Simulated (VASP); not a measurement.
## GaP: gap on the k-mesh against volume scale, fitted and tested on a withheld row

System: GaP, 1 Ga and 1 P in the cell, space group F-43m. From the study “A VASP study of GaP (r2SCAN + rVV10): structure first, properties next”.

Method: r2SCAN with rVV10; plane waves and PAW (Ga_d, P) (VASP 6.6.1). Settings shared by all rows: PAW datasets (Ga_d, P), PAW release PBE 64, 7×7×7 k-mesh, ENCUT 400 eV, ISMEAR 0, SIGMA 0.05 eV. The other levels ran on the cell relaxed with r2SCAN + rVV10, and without spin-orbit coupling unless named. Semilocal functionals usually underestimate gaps. No search among competing phases was made, and a listed structure need not be the one stable at ambient conditions. All values are for a static lattice at zero temperature.

The table, with one value held back:

```csv
volume scale,gap on the k-mesh (eV)
0.94,1.6637
0.96,?
0.98,1.7455
1,1.7818
1.02,1.8152
1.04,1.8459
1.06,1.8739
```

Q: What gap on the k-mesh should the row at volume scale = 0.96 hold? Fit a suitable law to the other rows.

**Law.** While the same band edges bound the gap, it moves smoothly with the deformation; a parabola in u = ln(V/1) holds the slope and its change. In symbols, E_g = c0 + c1 u + c2 u², with gap on the k-mesh in eV.

**Fit.** Least squares on 6 rows gives c0 = 1.7818, c1 = 1.7401 and c2 = -2.72832.

```csv
volume scale,u,computed,fit,computed − fit
0.94,-0.061875,1.6637,1.66369,0.00001
0.98,-0.020203,1.7455,1.74553,-0.00003
1,0,1.7818,1.78180,0.00000
1.02,0.019803,1.8152,1.81519,0.00001
1.04,0.039221,1.8459,1.84585,0.00005
1.06,0.058269,1.8739,1.87393,-0.00003
```

The slope at u = 0 is 1.74 eV per unit of ln V, the volume deformation potential of the gap.

**Prediction.** At volume scale = 0.96, u = -0.040822, so the law predicts 1.70622 eV. The computed value is 1.7062 eV, within one unit of its last digit of the prediction. The row lies between fitted rows, so this is an interpolation. The miss is of the size of the rounding of the printed values.

Measured cost of this study's runs, whether or not they are used above (VASP, SCF, r2SCAN+rVV10, GaP, 2 atoms, k-mesh 7×7×7, cutoff 400 eV): 7 runs, 45 to 65 s each, on 2 MPI ranks of Intel Xeon Platinum 8488C (Sapphire Rapids), shared host.

[Lines on the potential files, build, host, timing and source positions are cut from VASP's logs without a mark.]

[Logs are printed without paths, hosts, clocks, repeated set-up lines and the standing remarks that a program may print on its own settings, such as how far it seeks lower states.]

[Hosts, paths, dates, database ids (printed as entryN), source tags and the programs' standing remarks are cut or masked in the printed files.]

[A measured line is paired with the nearest computed mode of its activity, which favours agreement.]

[In band tables of VASP the shares of atoms and orbitals are scaled to a sum of 1 inside the atoms' spheres.]
